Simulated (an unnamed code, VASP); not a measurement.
**RuSe2 in two plane-wave programs**

One calculation is typed for both programs; each brings its own data sets and cutoff. How far apart do they land? The cell comes out of the VASP series on this material, whose earlier steps may have relaxed, scaled or displaced it; both programs get it as it stands.

Method: plane waves, with VASP 6.6.1 beside it; single point at PBEsol, band structure at PBEsol, spin-orbit coupling and band structure at PBEsol, in the unnamed code.

## (1) Set-up

It takes space group Pa-3 (No. 205, cubic). The conventional cell has a = 5.934 Å, b = 5.934 Å, c = 5.934 Å, α = 90.00°, β = 90.00°, γ = 90.00°. Nearest to Ru lie 6 Se at 2.47 Å. Nearest to Se lie 3 Ru at 2.47 Å and 1 Se at 2.49 Å. Farther neighbours and most contacts between anions are not listed.

As a file:

```xyz
12
Lattice="5.9336 0.0000 0.0000 0.0000 5.9336 0.0000 0.0000 0.0000 5.9336" Properties=species:S:1:pos:R:3 pbc="T T T"
Ru    0.0000    0.0000    0.0000
Ru    2.9668    0.0000    2.9668
Ru    2.9668    2.9668    0.0000
Ru    0.0000    2.9668    2.9668
Se    2.2470    2.2470    2.2470
Se    0.7198    3.6866    5.2138
Se    5.2138    0.7198    3.6866
Se    3.6866    5.2138    0.7198
Se    3.6866    3.6866    3.6866
Se    5.2138    2.2470    0.7198
Se    0.7198    5.2138    2.2470
Se    2.2470    0.7198    5.2138
```

## (2) VASP: single point, PBEsol

With cell and atoms fixed, the geometry can't cause a difference; cores, projectors, grids and the points listed under the comparison can.

Lines of VASP's logs that name or quote its potential files are left out.

INCAR

```
SYSTEM = RuSe2
PREC = Accurate
ENCUT = 400
EDIFF = 1E-08
NELM = 100
ISMEAR = 0
SIGMA = 0.02
LREAL = .FALSE.
ALGO = Normal
GGA = PS
NBANDS = 64
LORBIT = 11
LWAVE = .FALSE.
LCHARG = .FALSE.
KPAR = 8
```

POSCAR

```
RuSe2
1.0
    5.9336000000      0.0000000000      0.0000000000
    0.0000000000      5.9336000000      0.0000000000
    0.0000000000      0.0000000000      5.9336000000
Ru Se
4 8
Direct
    0.0000000000      0.0000000000      0.0000000000
    0.5000000000      0.0000000000      0.5000000000
    0.5000000000      0.5000000000      0.0000000000
    0.0000000000      0.5000000000      0.5000000000
    0.3786884965      0.3786884965      0.3786884965
    0.1213115035      0.6213115035      0.8786884965
    0.8786884965      0.1213115035      0.6213115035
    0.6213115035      0.8786884965      0.1213115035
    0.6213115035      0.6213115035      0.6213115035
    0.8786884965      0.3786884965      0.1213115035
    0.1213115035      0.8786884965      0.3786884965
    0.3786884965      0.1213115035      0.8786884965
```

KPOINTS

```
Automatic mesh
0
Gamma
6 6 6
0 0 0
```

KPOINTS_OPT

```
points round the band edges
26
Reciprocal
  0.0000000000   0.4130434800   0.0000000000 1
  0.0000000000   0.0000000000   0.0000000000 1
 -0.0075548942   0.4130434800   0.0000000000 1
  0.0075548942   0.4130434800   0.0000000000 1
  0.0000000000   0.4054885858   0.0000000000 1
  0.0000000000   0.4205983742   0.0000000000 1
  0.0000000000   0.4130434800  -0.0075548942 1
  0.0000000000   0.4130434800   0.0075548942 1
 -0.0283308531   0.4130434800   0.0000000000 1
  0.0283308531   0.4130434800   0.0000000000 1
  0.0000000000   0.3847126269   0.0000000000 1
  0.0000000000   0.4413743331   0.0000000000 1
  0.0000000000   0.4130434800  -0.0283308531 1
  0.0000000000   0.4130434800   0.0283308531 1
 -0.0075548942   0.0000000000   0.0000000000 1
  0.0075548942   0.0000000000   0.0000000000 1
  0.0000000000  -0.0075548942   0.0000000000 1
  0.0000000000   0.0075548942   0.0000000000 1
  0.0000000000   0.0000000000  -0.0075548942 1
  0.0000000000   0.0000000000   0.0075548942 1
 -0.0283308531   0.0000000000   0.0000000000 1
  0.0283308531   0.0000000000   0.0000000000 1
  0.0000000000  -0.0283308531   0.0000000000 1
  0.0000000000   0.0283308531   0.0000000000 1
  0.0000000000   0.0000000000  -0.0283308531 1
  0.0000000000   0.0000000000   0.0283308531 1
```

Potentials, in the order of the species: Ru_pv and Se (PBE family, release 64).

The run is started by

```bash
$ mpirun -np 8 vasp_std
```

Numbers of over 12 decimals in the logs are rounded to 6 here.

The log of the run:

```text
[banner, memory and clock lines left out]
running    8 mpi-ranks, on    1 nodes
 distrk:  each k-point on    1 cores,    8 groups
 distr:  one band on    1 cores,    1 groups

 POSCAR found type information on POSCAR RuSe
 POSCAR found :  2 types and      12 ions
|                                                                             |
|           W    W    AA    RRRRR   N    N  II  N    N   GGGG   !!!           |
|           W    W   A  A   R    R  NN   N  II  NN   N  G    G  !!!           |
|           W    W  A    A  R    R  N N  N  II  N N  N  G       !!!           |
|           W WW W  AAAAAA  RRRRR   N  N N  II  N  N N  G  GGG   !            |
|           WW  WW  A    A  R   R   N   NN  II  N   NN  G    G                |
|           W    W  A    A  R    R  N    N  II  N    N   GGGG   !!!           |
|                                                                             |
|     For optimal performance we recommend to set                             |
|       NCORE = 2 up to number-of-cores-per-socket                            |
|     NCORE specifies how many cores store one orbital (NPAR=cpu/NCORE).      |
|     This setting can greatly improve the performance of VASP for DFT.       |
|     The default, NCORE=1 might be grossly inefficient on modern             |
|     multi-core architectures or massively parallel machines. Do your        |
|     Unfortunately you need to use the default for GW and RPA                |
|     calculations (for HF NCORE is supported but not extensively tested      |
|     yet).                                                                   |
|                                                                             |

|                                                                             |
|               ----> ADVICE to this user running VASP <----                  |
|                                                                             |
|     You enforced a specific xc type in the INCAR file but a different       |
|     [... a line on the potential file left out ...]
|     I HOPE YOU KNOW WHAT YOU ARE DOING!                                     |
|                                                                             |

 LDA part: xc-table for (Slater+PW92), standard interpolation
 POSCAR, INCAR and KPOINTS ok, starting setup
 FFT: planning ... GRIDC
 FFT: planning ... GRID_SOFT
 FFT: planning ... GRID
 WAVECAR not read
 entering main loop
       N       E                     dE             d eps       ncg     rms          rms(c)
DAV:   1     0.807509006552E+03    0.80751E+03   -0.48137E+04  3568   0.126E+03
DAV:   2    -0.191176477473E+02   -0.82663E+03   -0.79897E+03  3496   0.353E+02
DAV:   3    -0.773459488598E+02   -0.58228E+02   -0.56490E+02  3688   0.832E+01
DAV:   4    -0.789477300396E+02   -0.16018E+01   -0.15940E+01  3392   0.135E+01
DAV:   5    -0.789753540567E+02   -0.27624E-01   -0.27618E-01  3960   0.176E+00    0.264E+01
DAV:   6    -0.779155997070E+02    0.10598E+01   -0.63765E+00  3216   0.139E+01    0.102E+01
DAV:   7    -0.775761171154E+02    0.33948E+00   -0.30453E+00  3216   0.991E+00    0.919E+00
DAV:   8    -0.772883799319E+02    0.28774E+00   -0.97264E-01  3160   0.563E+00    0.612E-01
DAV:   9    -0.772890480037E+02   -0.66807E-03   -0.46312E-02  3448   0.760E-01    0.358E-01
DAV:  10    -0.772883286771E+02    0.71933E-03   -0.63724E-03  3256   0.413E-01    0.995E-02
DAV:  11    -0.772882921808E+02    0.36496E-04   -0.49800E-04  3320   0.120E-01    0.358E-02
DAV:  12    -0.772882900569E+02    0.21240E-05   -0.52625E-05  3288   0.361E-02    0.118E-02
DAV:  13    -0.772882891554E+02    0.90151E-06   -0.79299E-06  3472   0.119E-02    0.580E-03
DAV:  14    -0.772882888575E+02    0.29785E-06   -0.91615E-07  3408   0.455E-03    0.164E-03
DAV:  15    -0.772882887740E+02    0.83568E-07   -0.13057E-07  3264   0.119E-03    0.575E-04
DAV:  16    -0.772882888105E+02   -0.36525E-07   -0.85751E-09  1536   0.362E-04    0.253E-04
DAV:  17    -0.772882888312E+02   -0.20751E-07   -0.46820E-09  1536   0.227E-04    0.113E-04
DAV:  18    -0.772882888292E+02    0.20609E-08   -0.80011E-10  1536   0.107E-04
   1 F= -.77288289E+02 E0= -.77288289E+02  d E =-.366985E-11
 Start KPOINTS_OPT (optional k-point list driver)
k-point batch [1-24\26]
       N       E                     dE             ncg
DAV:   1     0.549904065194E+04   -0.15436E+05     3608
DAV:   2    -0.143701775989E+05   -0.19869E+05     3576
DAV:   3    -0.156254814346E+05   -0.12553E+04     3640
DAV:   4    -0.156564375121E+05   -0.30956E+02     3440
DAV:   5    -0.156571607622E+05   -0.72325E+00     4288
DAV:   6    -0.156571694902E+05   -0.87279E-02     3552
DAV:   7    -0.156571698314E+05   -0.34128E-03     4360
DAV:   8    -0.156571698348E+05   -0.33816E-05     3480
DAV:   9    -0.156571698349E+05   -0.11728E-06     2632
DAV:  10    -0.156571698349E+05   -0.58208E-08     2192
k-point batch [25-26\26]
       N       E                     dE             ncg
DAV:   1     0.190655085327E+05   -0.37899E+02      296
DAV:   2     0.174181143605E+05   -0.16474E+04      288
DAV:   3     0.173253968052E+05   -0.92718E+02      296
DAV:   4     0.173234911981E+05   -0.19056E+01      272
DAV:   5     0.173234341488E+05   -0.57049E-01      368
DAV:   6     0.173234333949E+05   -0.75391E-03      288
DAV:   7     0.173234333838E+05   -0.11090E-04      368
DAV:   8     0.173234333836E+05   -0.16409E-06      288
DAV:   9     0.173234333836E+05   -0.40309E-08      216
```

Hardware: 8 MPI ranks of Intel Xeon Platinum 8488C (Sapphire Rapids), shared host.

From OUTCAR (step 2):

```text
ion  position               nearest neighbor table
   1  0.000  0.000  0.000-   6 2.47   7 2.47   8 2.47  10 2.47  11 2.47  12 2.47
   2  0.500  0.000  0.500-   5 2.47   7 2.47   8 2.47   9 2.47  11 2.47  12 2.47
   3  0.500  0.500  0.000-   5 2.47   6 2.47   8 2.47   9 2.47  10 2.47  12 2.47
   4  0.000  0.500  0.500-   5 2.47   6 2.47   7 2.47   9 2.47  10 2.47  11 2.47
   5  0.379  0.379  0.379-   2 2.47   3 2.47   4 2.47   9 2.49
   6  0.121  0.621  0.879-   1 2.47   3 2.47   4 2.47  10 2.49
   7  0.879  0.121  0.621-   1 2.47   2 2.47   4 2.47  11 2.49
   8  0.621  0.879  0.121-   1 2.47   2 2.47   3 2.47  12 2.49
   9  0.621  0.621  0.621-   2 2.47   3 2.47   4 2.47   5 2.49
  10  0.879  0.379  0.121-   1 2.47   3 2.47   4 2.47   6 2.49
  11  0.121  0.879  0.379-   1 2.47   2 2.47   4 2.47   7 2.49
  12  0.379  0.121  0.879-   1 2.47   2 2.47   3 2.47   8 2.49

  LATTYP: Found a simple cubic cell.
 ALAT       =     5.9336000000

 Subroutine GETGRP returns: Found 24 space group operations
 (whereof  6 operations were pure point group operations)

The static configuration has the point symmetry S_6 .
 The point group associated with its full space group is T_h .

 Found     24 irreducible k-points:

   k-points           NKPTS =     24   k-points in BZ     NKDIM =     24   number of bands    NBANDS=     64

   dimension x,y,z NGX =    40 NGY =   40 NGZ =   40
   dimension x,y,z NGXF=    80 NGYF=   80 NGZF=   80

   ENCUT  =  400.0 eV  29.40 Ry    5.42 a.u.   9.68  9.68  9.68*2*pi/ulx,y,z

   NELECT =     104.0000    total number of electrons

 k-points in reciprocal lattice and weights: Automatic mesh
   0.00000000  0.00000000  0.00000000       0.005
   0.16666667  0.00000000  0.00000000       0.028
   0.33333333  0.00000000  0.00000000       0.028
   0.50000000  0.00000000  0.00000000       0.014
   0.16666667  0.16666667  0.00000000       0.056
   0.33333333  0.16666667  0.00000000       0.056
  -0.16666667  0.33333333  0.00000000       0.056
   0.50000000  0.16666667  0.00000000       0.028
  -0.16666667  0.50000000  0.00000000       0.028
[...]
0.50000000  0.50000000  0.33333333       0.028
   0.50000000  0.50000000  0.50000000       0.005

 average (electrostatic) potential at core
       1 -71.4514       2 -71.4514       3 -71.4514       4 -71.4514       5 -51.3845
       6 -51.3845       7 -51.3845       8 -51.3845       9 -51.3845      10 -51.3845
      11 -51.3845      12 -51.3845

 E-fermi :   7.2647

 k-point     1 :       0.0000    0.0000    0.0000
  band No.  band energies     occupation
    ...
     48       6.4572      2.00000
     49       6.8030      2.00000
     50       6.8030      2.00000
     51       6.8030      2.00000
     52       6.8065      2.00000
     53       7.3458      0.00000
     54       9.0316      0.00000
     55       9.0316      0.00000
     56       9.0316      0.00000
     57       9.5705      0.00000
    ...

 k-point     2 :       0.1667    0.0000    0.0000
  band No.  band energies     occupation
    ...
     48       6.4877      2.00000
     49       6.7165      2.00000
     50       6.8062      2.00000
     51       6.8826      2.00000
     52       6.9191      2.00000
     53       7.6996      0.00000
     54       8.9095      0.00000
     55       9.0176      0.00000
     56       9.0896      0.00000
     57       9.3737      0.00000
    ...

 k-point     3 :       0.3333    0.0000    0.0000
  band No.  band energies     occupation
    ...
     48       6.6314      2.00000
     49       6.6981      2.00000
     50       6.9435      2.00000
     51       7.0245      2.00000
     52       7.1575      2.00000
     53       8.3780      0.00000
     54       8.7350      0.00000
     55       9.2046      0.00000
     56       9.2351      0.00000
     57       9.3836      0.00000
    ...

  Total       -1.7781113     -1.7781113     -1.7781113      0.0000000      0.0000000     -0.0000000
  in kB      -13.6368707    -13.6368707    -13.6368707      0.0000000      0.0000000     -0.0000000
  external PRESSURE =     -13.6368707 kB  Pullay stress =       0.0000000 kB

  energy-cutoff  :      400.00
  volume of cell :      208.91
      direct lattice vectors                 reciprocal lattice vectors
     5.933600000  0.000000000  0.000000000     0.168531751  0.000000000  0.000000000
     0.000000000  5.933600000  0.000000000     0.000000000  0.168531751  0.000000000
     0.000000000  0.000000000  5.933600000     0.000000000  0.000000000  0.168531751

 POSITION                                       TOTAL-FORCE (eV/Angst)
 -----------------------------------------------------------------------------------
      0.00000      0.00000      0.00000        -0.000000      0.000000      0.000000
      2.96680      0.00000      2.96680        -0.000000      0.000000      0.000000
      2.96680      2.96680      0.00000        -0.000000      0.000000      0.000000
      0.00000      2.96680      2.96680        -0.000000      0.000000      0.000000
      2.24699      2.24699      2.24699        -0.000575     -0.000575     -0.000575
      0.71981      3.68661      5.21379         0.000575      0.000575     -0.000575
      5.21379      0.71981      3.68661        -0.000575      0.000575      0.000575
      3.68661      5.21379      0.71981         0.000575     -0.000575      0.000575
      3.68661      3.68661      3.68661         0.000575      0.000575      0.000575
      5.21379      2.24699      0.71981        -0.000575     -0.000575      0.000575
      0.71981      5.21379      2.24699         0.000575     -0.000575     -0.000575
      2.24699      0.71981      5.21379        -0.000575      0.000575     -0.000575
 -----------------------------------------------------------------------------------
    total drift:                                0.000000      0.000000     -0.000000

  FREE ENERGIE OF THE ION-ELECTRON SYSTEM (eV)
  ---------------------------------------------------
  free  energy   TOTEN  =       -77.2882888292 eV

  energy  without entropy=      -77.2882888292  energy(sigma->0) =      -77.28828883

 total charge
# of ion       s       p       d       tot
------------------------------------------
    1        0.315   6.278   6.140  12.732
    2        0.315   6.278   6.140  12.732
    3        0.315   6.278   6.140  12.732
    4        0.315   6.278   6.140  12.732
    5        1.462   2.263   0.104   3.829
    6        1.462   2.263   0.104   3.829
    7        1.462   2.263   0.104   3.829
    8        1.462   2.263   0.104   3.829
    9        1.462   2.263   0.104   3.829
   10        1.462   2.263   0.104   3.829
   11        1.462   2.263   0.104   3.829
   12        1.462   2.263   0.104   3.829
--------------------------------------------------
tot         12.956  43.215  25.391  81.563

[... 3 further parts left out ...]
```

This run has no spin polarisation, although Ru can carry a moment. LASPH is off, so gradient terms of the non-spherical density inside the spheres are left out; for open d or f shells this can shift gaps and moments.

(Part 1 of 3 ends here.)

[Lines on the potential files, build, host, timing and source positions are cut from VASP's logs without a mark.]

[Logs are printed without paths, hosts, clocks, repeated set-up lines and the standing remarks that a program may print on its own settings, such as how far it seeks lower states.]

[Hosts, paths, dates, database ids (printed as entryN), source tags and the programs' standing remarks are cut or masked in the printed files.]
